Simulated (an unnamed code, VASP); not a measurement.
# Cross-check of TeO2 between VASP and the unnamed code, part 2 of 3

Aim: how closely do two programs agree when they are given the same cell, functional and k mesh? Of the first pair: The cell is taken from a series of runs on this material, whose earlier steps may have relaxed, scaled, displaced or heated it; both programs get it as it stands.

VASP 6.6.1 and the unnamed code.

So far: Set-up; the unnamed code: relaxation of cell and atoms, PBE with D3(BJ).

### 3. VASP: relaxation of cell and atoms, PBE with D3(BJ)

Level of this step: PBE with D3(BJ); plane waves and PAW (Te, O) (VASP).

The same cell, functional, mesh and smearing now go to VASP, with its own data sets.

Lines of VASP's logs that name or quote its potential files are left out.

File INCAR:

```
SYSTEM = TeO2
PREC = Accurate
ENCUT = 600
EDIFF = 1E-07
NELM = 120
ISMEAR = 0
SIGMA = 0.02
LREAL = .FALSE.
ALGO = Normal
GGA = PE
IVDW = 12
NBANDS = 48
LORBIT = 11
LWAVE = .FALSE.
LCHARG = .FALSE.
ISIF = 3
IBRION = 2
NSW = 80
EDIFFG = -0.005
LASPH = .TRUE.
GGA_COMPAT = .FALSE.
NELMIN = 4
EFERMI = MIDGAP
KPAR = 2
```

File POSCAR:

```
TeO2
1.0
    4.7960000000      0.0000000000      0.0000000000
    0.0000000000      4.7960000000      0.0000000000
    0.0000000000      0.0000000000      7.6260000000
Te O
4 8
Direct
    0.0200000000      0.0200000000      0.0000000000
    0.4800000000      0.5200000000      0.2500000000
    0.9800000000      0.9800000000      0.5000000000
    0.5200000000      0.4800000000      0.7500000000
    0.1420000000      0.2680000000      0.1820000000
    0.2320000000      0.6420000000      0.4320000000
    0.8580000000      0.7320000000      0.6820000000
    0.7680000000      0.3580000000      0.9320000000
    0.6420000000      0.2320000000      0.5680000000
    0.7320000000      0.8580000000      0.3180000000
    0.3580000000      0.7680000000      0.0680000000
    0.2680000000      0.1420000000      0.8180000000
```

File KPOINTS:

```
Automatic mesh
0
Gamma
4 4 4
0 0 0
```

The projector-augmented-wave data sets are Te and O (PBE family, release 64).

Run with:

```sh
$ mpirun -np 2 vasp_std
```

Numbers of over 12 decimals in the logs are rounded to 6 here.

The program printed:

```text
[banner, memory and clock lines left out]
running    2 mpi-ranks, on    1 nodes
 distrk:  each k-point on    1 cores,    2 groups
 distr:  one band on    1 cores,    1 groups

 POSCAR found type information on POSCAR TeO
 POSCAR found :  2 types and      12 ions
 LDA part: xc-table for (Slater+PW92), standard interpolation
 POSCAR, INCAR and KPOINTS ok, starting setup
 FFT: planning ... GRIDC
 FFT: planning ... GRID_SOFT
 FFT: planning ... GRID
 WAVECAR not read
 entering main loop
       N       E                     dE             d eps       ncg     rms          rms(c)
DAV:   1     0.495882536160E+03    0.49588E+03   -0.38586E+04  1728   0.153E+03
DAV:   2    -0.376184367763E+02   -0.53350E+03   -0.51795E+03  2200   0.305E+02
DAV:   3    -0.788647926232E+02   -0.41246E+02   -0.40649E+02  2024   0.894E+01
DAV:   4    -0.795650798144E+02   -0.70029E+00   -0.69717E+00  1976   0.124E+01
DAV:   5    -0.795751772496E+02   -0.10097E-01   -0.10096E-01  1984   0.147E+00    0.514E+01
DAV:   6    -0.641761317292E+02    0.15399E+02   -0.61283E+01  1752   0.393E+01    0.240E+01
DAV:   7    -0.641690088845E+02    0.71228E-02   -0.61237E+00  1848   0.106E+01    0.228E+01
DAV:   8    -0.641308586621E+02    0.38150E-01   -0.27744E-01  2072   0.271E+00    0.153E+01
DAV:   9    -0.641222920452E+02    0.85666E-02   -0.16040E-01  2032   0.203E+00    0.179E+00
DAV:  10    -0.641131074251E+02    0.91846E-02   -0.26424E-02  1896   0.813E-01    0.309E+00
DAV:  11    -0.641125842418E+02    0.52318E-03   -0.61718E-03  1808   0.337E-01    0.920E-01
DAV:  12    -0.641126987857E+02   -0.11454E-03   -0.47374E-04  1920   0.105E-01    0.389E-01
DAV:  13    -0.641125851529E+02    0.11363E-03   -0.29185E-04  2032   0.931E-02    0.253E-01
DAV:  14    -0.641125835104E+02    0.16425E-05   -0.45668E-05  1936   0.280E-02    0.176E-01
DAV:  15    -0.641125840071E+02   -0.49669E-06   -0.71368E-06  1984   0.141E-02    0.110E-01
DAV:  16    -0.641125854668E+02   -0.14597E-05   -0.63542E-07  1856   0.359E-03    0.791E-02
DAV:  17    -0.641125867025E+02   -0.12357E-05   -0.41670E-07  1608   0.312E-03    0.378E-02
DAV:  18    -0.641125873663E+02   -0.66383E-06   -0.29321E-07  1160   0.245E-03    0.147E-02
DAV:  19    -0.641125876064E+02   -0.24005E-06   -0.73700E-08   864   0.126E-03    0.635E-03
DAV:  20    -0.641125877092E+02   -0.10278E-06   -0.33728E-08   864   0.809E-04    0.257E-04
DAV:  21    -0.641125876958E+02    0.13418E-07   -0.11898E-08   864   0.460E-04
   1 F= -.66828698E+02 E0= -.66828698E+02  d E =-.668287E+02
[... from here on, the cycles between the ionic steps are left out ...]
   2 F= -.66977009E+02 E0= -.66977009E+02  d E =-.148312E+00
  15 F= -.67064246E+02 E0= -.67064246E+02  d E =-.627327E-02
  16 F= -.67066980E+02 E0= -.67066980E+02  d E =-.900807E-02
  17 F= -.67067076E+02 E0= -.67067076E+02  d E =-.910340E-02
  18 F= -.67067468E+02 E0= -.67067468E+02  d E =-.392423E-03
  19 F= -.67067844E+02 E0= -.67067844E+02  d E =-.768084E-03
  20 F= -.67067871E+02 E0= -.67067871E+02  d E =-.794818E-03
  21 F= -.67067957E+02 E0= -.67067957E+02  d E =-.860964E-04
  22 F= -.67067957E+02 E0= -.67067957E+02  d E =-.860692E-04
  23 F= -.67067957E+02 E0= -.67067957E+02  d E =-.862999E-04
  24 F= -.67067969E+02 E0= -.67067969E+02  d E =-.117377E-04
 ZBRENT: can't locate minimum, use default step
 trial-energy change:   -0.000012  1 .order   -0.000011   -0.000012   -0.000011
 step:   1.6102(harm=  4.3301)  dis= 0.00060  next Energy=   -67.068022 (dE=-0.647E-04)
 bond charge predicted
       N       E                     dE             d eps       ncg     rms          rms(c)
DAV:   1    -0.643644702675E+02   -0.45663E-03   -0.10969E-02  1728   0.543E-01    0.480E-02
DAV:   2    -0.643644791605E+02   -0.88930E-05   -0.28647E-04  1880   0.814E-02    0.169E-02
DAV:   3    -0.643644779608E+02    0.11997E-05   -0.56770E-06  2064   0.124E-02    0.846E-03
DAV:   4    -0.643644772855E+02    0.67528E-06   -0.12098E-06  1832   0.592E-03    0.356E-03
DAV:   5    -0.643644771011E+02    0.18436E-06   -0.65919E-07  1984   0.418E-03    0.694E-03
DAV:   6    -0.643644771131E+02   -0.11909E-07   -0.89658E-08   864   0.149E-03
  25 F= -.67067996E+02 E0= -.67067996E+02  d E =-.391209E-04
 curvature:  -1.22 expect dE=-0.201E-04 dE for cont linesearch -0.123E-04
 trial: gam=-0.05005 g(F)=  0.893E-05 g(S)=  0.755E-05 ort = 0.180E-04 (trialstep = 0.644E+00)
 search vector abs. value=  0.148E-04
 reached required accuracy - stopping structural energy minimisation
```

From OUTCAR (step 3):

```text
ion  position               nearest neighbor table
   1  0.020  0.020  0.000-   5 1.92  12 1.92  11 2.09   8 2.09
   2  0.480  0.520  0.250-   6 1.92  11 1.92  10 2.09   5 2.09
   3  0.980  0.980  0.500-   7 1.92  10 1.92   9 2.09   6 2.09
   4  0.520  0.480  0.750-   8 1.92   9 1.92   7 2.09  12 2.09
   5  0.142  0.268  0.182-   1 1.92   2 2.09
   6  0.232  0.642  0.432-   2 1.92   3 2.09
   7  0.858  0.732  0.682-   3 1.92   4 2.09
   8  0.768  0.358  0.932-   4 1.92   1 2.09
   9  0.642  0.232  0.568-   4 1.92   3 2.09
  10  0.732  0.858  0.318-   3 1.92   2 2.09
  11  0.358  0.768  0.068-   2 1.92   1 2.09
  12  0.268  0.142  0.818-   1 1.92   4 2.09

  LATTYP: Found a simple tetragonal cell.
 ALAT       =     4.7960000000
 C/A-ratio  =     1.5900750626

 Subroutine GETGRP returns: Found  8 space group operations
 (whereof  2 operations were pure point group operations)

The static configuration has the point symmetry C_2 .
 The point group associated with its full space group is D_4 .

 Found     18 irreducible k-points:

   k-points           NKPTS =     18   k-points in BZ     NKDIM =     18   number of bands    NBANDS=     48

   dimension x,y,z NGX =    40 NGY =   40 NGZ =   64
   dimension x,y,z NGXF=    80 NGYF=   80 NGZF=  128

   ENCUT  =  600.0 eV  44.10 Ry    6.64 a.u.   9.58  9.58 15.23*2*pi/ulx,y,z

   NELECT =      72.0000    total number of electrons

 k-points in reciprocal lattice and weights: Automatic mesh
   0.00000000  0.00000000  0.00000000       0.016
   0.25000000  0.00000000  0.00000000       0.062
   0.50000000  0.00000000  0.00000000       0.031
   0.25000000  0.25000000  0.00000000       0.062
   0.50000000  0.25000000  0.00000000       0.062
   0.50000000  0.50000000  0.00000000       0.016
   0.00000000  0.00000000  0.25000000       0.031
   0.25000000  0.00000000  0.25000000       0.125
   0.50000000  0.00000000  0.25000000       0.062
[...]
0.50000000  0.25000000  0.50000000       0.062
   0.50000000  0.50000000  0.50000000       0.016

 Edisp (eV)   -2.70396

 average (electrostatic) potential at core
       1 -90.2403       2 -90.2403       3 -90.2403       4 -90.2403       5 -69.3589
       6 -69.3589       7 -69.3589       8 -69.3589       9 -69.3589      10 -69.3589
      11 -69.3589      12 -69.3589

 E-fermi :   6.3456

 k-point     1 :       0.0000    0.0000    0.0000
  band No.  band energies     occupation
    ...
     32       3.7235      2.00000
     33       3.9796      2.00000
     34       3.9796      2.00000
     35       4.2548      2.00000
     36       4.6134      2.00000
     37       8.1503      0.00000
     38       9.0601      0.00000
     39       9.0601      0.00000
     40       9.5791      0.00000
     41      10.2364      0.00000
    ...

 k-point     2 :       0.2500    0.0000    0.0000
  band No.  band energies     occupation
    ...
     32       3.7859      2.00000
     33       4.0575      2.00000
     34       4.2759      2.00000
     35       4.3563      2.00000
     36       4.8577      2.00000
     37       8.1442      0.00000
     38       8.8216      0.00000
     39       8.8883      0.00000
     40       9.3713      0.00000
     41      10.2969      0.00000
    ...

 k-point     3 :       0.5000    0.0000    0.0000
  band No.  band energies     occupation
    ...
     32       3.7456      2.00000
     33       4.2838      2.00000
     34       4.2838      2.00000
     35       4.8163      2.00000
     36       4.8163      2.00000
     37       8.2204      0.00000
     38       8.2204      0.00000
     39       9.1988      0.00000
     40       9.1988      0.00000
     41      10.2454      0.00000
    ...

 Edisp (eV)   -2.70352

  Total       0.03035     0.03035     0.00602     0.00000     0.00000    -0.00000
  in kB       0.27649     0.27649     0.05486     0.00000     0.00000    -0.00000
  external pressure =        0.20 kB  Pullay stress =        0.00 kB

  energy-cutoff  :      600.00
  volume of cell :      175.85
      direct lattice vectors                 reciprocal lattice vectors
     4.839266948  0.000000000 -0.000000000     0.206642868  0.000000000  0.000000000
    -0.000000000  4.839266948  0.000000000    -0.000000000  0.206642868 -0.000000000
    -0.000000000  0.000000000  7.509219418     0.000000000 -0.000000000  0.133169634

 POSITION                                       TOTAL-FORCE (eV/Angst)
 -----------------------------------------------------------------------------------
      0.09421      0.09421      0.00000         0.002021      0.002021     -0.000000
      2.32542      2.51385      1.87730        -0.002021      0.002021     -0.000000
      4.74505      4.74505      3.75461        -0.002021     -0.002021     -0.000000
      2.51385      2.32542      5.63191         0.002021     -0.002021     -0.000000
      0.68069      1.21444      1.44709         0.003134     -0.002995     -0.000494
      1.20519      3.10033      3.32440         0.002995      0.003134     -0.000494
      4.15857      3.62482      5.20170        -0.003134      0.002995     -0.000494
      3.63408      1.73894      7.07901        -0.002995     -0.003134     -0.000494
      3.10033      1.20519      4.18482         0.003134      0.002995      0.000494
      3.62482      4.15857      2.30752         0.002995     -0.003134      0.000494
      1.73894      3.63408      0.43021        -0.003134     -0.002995      0.000494
      1.21444      0.68069      6.06213        -0.002995      0.003134      0.000494
 -----------------------------------------------------------------------------------
    total drift:                               -0.000000      0.000000      0.000000

  FREE ENERGIE OF THE ION-ELECTRON SYSTEM (eV)
  ---------------------------------------------------
  free  energy   TOTEN  =       -67.0679960004 eV

  energy  without entropy=      -67.0679960004  energy(sigma->0) =      -67.06799600

 reached required accuracy - stopping structural energy minimisation

 total charge
# of ion       s       p       d       tot
------------------------------------------
    1        1.469   1.419   0.238   3.126
    2        1.469   1.419   0.238   3.126
    3        1.469   1.419   0.238   3.126
    4        1.469   1.419   0.238   3.126
    5        1.579   3.446   0.000   5.024
    6        1.579   3.446   0.000   5.024
    7        1.579   3.446   0.000   5.024
    8        1.579   3.446   0.000   5.024
    9        1.579   3.446   0.000   5.024
   10        1.579   3.446   0.000   5.024
   11        1.579   3.446   0.000   5.024
   12        1.579   3.446   0.000   5.024
--------------------------------------------------
tot         18.503  33.242   0.954  52.699

[... 3 further parts left out ...]
```

CONTCAR:

```
TeO2
   1.00000000000000
     4.8392669480242771    0.0000000000000000   -0.0000000000000000
    -0.0000000000000000    4.8392669480242771    0.0000000000000000
    -0.0000000000000000    0.0000000000000000    7.5092194183929939
  Te              O
     4     8
Direct
     0.0194687880149130    0.0194687880149130    0.0000000000000000
     0.4805312119850869    0.5194687880149130    0.2500000000000000
     0.9805312119850870    0.9805312119850870    0.5000000000000000
     0.5194687880149130    0.4805312119850869    0.7500000000000000
     0.1406604166530271    0.2509561633533676    0.1927089985672618
     0.2490438366466325    0.6406604166530271    0.4427089985672618
     0.8593395833469729    0.7490438366466325    0.6927089985672621
     0.7509561633533675    0.3593395833469729    0.9427089985672621
     0.6406604166530271    0.2490438366466325    0.5572910014327379
     0.7490438366466325    0.8593395833469729    0.3072910014327382
     0.3593395833469729    0.7509561633533675    0.0572910014327382
     0.2509561633533676    0.1406604166530271    0.8072910014327379
```

The gap is read on the k-mesh alone, so it is an upper bound where the band edges lie off the mesh. The run keeps the 8 symmetry operations of its start, so it cannot find a distortion of lower symmetry.

### 4. Comparison

Known differences besides the potentials themselves: the data sets hold 112 valence electrons in the unnamed code (on its default PAW (the set named soft_2) files) and 72 in VASP; the cutoff is 420 eV in the unnamed code and 600 eV in VASP; the unnamed code adds a Pulay correction to the stress that steers its cell, VASP none. Total energies have different zeros and are not compared.

Both answers:

```
                                         quantity  unnamed   VASP  difference
                                      volume (Å³)  178.15  175.85     +1.31 %
edge a after relaxation, in the typed setting (Å)   4.862   4.839     +0.47 %
edge c after relaxation, in the typed setting (Å)   7.536   7.509     +0.35 %
```

### 5. The unnamed code: relaxation of cell and atoms, BLYP with D3(BJ)

The relaxed volume is the usual yardstick between codes: in a stiff, nearly cubic crystal its relative difference is about their pressure difference at one cell divided by the bulk modulus.

The cell is taken from a series of runs on this material, whose earlier steps may have relaxed, scaled, displaced or heated it; both programs get it as it stands.

File input.yaml:

```yaml
crystal:
  lattice:
    - [4.796, 0.0, 0.0]
    - [0.0, 4.796, 0.0]
    - [0.0, 0.0, 7.626]
  atoms:
    - { symbol: Te, position: [0.02, 0.02, 0.0] }
    - { symbol: Te, position: [0.48, 0.52, 0.25] }
    - { symbol: Te, position: [0.98, 0.98, 0.5] }
    - { symbol: Te, position: [0.52, 0.48, 0.75] }
    - { symbol: O, position: [0.142, 0.268, 0.182] }
    - { symbol: O, position: [0.232, 0.642, 0.432] }
    - { symbol: O, position: [0.858, 0.732, 0.682] }
    - { symbol: O, position: [0.768, 0.358, 0.932] }
    - { symbol: O, position: [0.642, 0.232, 0.568] }
    - { symbol: O, position: [0.732, 0.858, 0.318] }
    - { symbol: O, position: [0.358, 0.768, 0.068] }
    - { symbol: O, position: [0.268, 0.142, 0.818] }
kpoints:
  mp_grid: { grid: [4, 4, 4] }
hamiltonian:
  xc: blyp
  dispersion: d3bj
scf:
  occupations: { method: gaussian, width: 0.02 }
output:
  forces: true
  stress: true
  eigenvalues: true
relax:
  adjacent_minimum: "off"
  f_tol: 0.005
  max_steps: 60
  cell: { stress_tol: 0.03 }
```

Run with:

```sh
$ dft run input.yaml --threads 8 --pin off --max-ram 16384MiB --backend cpu --events-out ev --progress --plain --runs-dir out
```

The program printed:

```text
[...]
Crystal: 12 atoms, lattice volume = 175.410 Å³
Basis set: ecut = 420 eV, 3341 PW (Γ), exchange–correlation on 72×72×108 points (8 copies of the dense FFT grid, shifted against one another)
Bands: 68, of which v1, the nominal top of the filled ones, is band 56 counted from 1 (55 counted from 0)
Symmetry: 8 space group operations
[...]
k-points: 18 of 64
[...]
- { symbol: O, position: [0.139702, 0.249953, 0.192624] }
    - { symbol: O, position: [0.250047, 0.639702, 0.442624] }
    - { symbol: O, position: [0.860298, 0.750047, 0.692624] }
    - { symbol: O, position: [0.749953, 0.360298, 0.942624] }
    - { symbol: O, position: [0.639702, 0.250047, 0.557376] }
    - { symbol: O, position: [0.750047, 0.860298, 0.307376] }
    - { symbol: O, position: [0.360298, 0.749953, 0.057376] }
    - { symbol: O, position: [0.249953, 0.139702, 0.807376] }
[key lines of the parts left out:]
SCF converged after 6 iterations
Free energy (F): -32540.658357 eV
Fermi energy:    9.686460 eV
P = ⅓ Tr σ = 0.0100 GPa (0.100 kbar)
```

Run time: 35 s. Hardware: 8 threads of Arm Neoverse V1, shared host; peak memory 0.93 GiB.

(Part 2 of 3 ends here.)

[Lines on the potential files, build, host, timing and source positions are cut from VASP's logs without a mark.]

[Logs are printed without paths, hosts, clocks, repeated set-up lines and the standing remarks that a program may print on its own settings, such as how far it seeks lower states.]

[Hosts, paths, dates, database ids (printed as entryN), source tags and the programs' standing remarks are cut or masked in the printed files.]

[VASP runs that did not converge can be left out without a line of their own.]
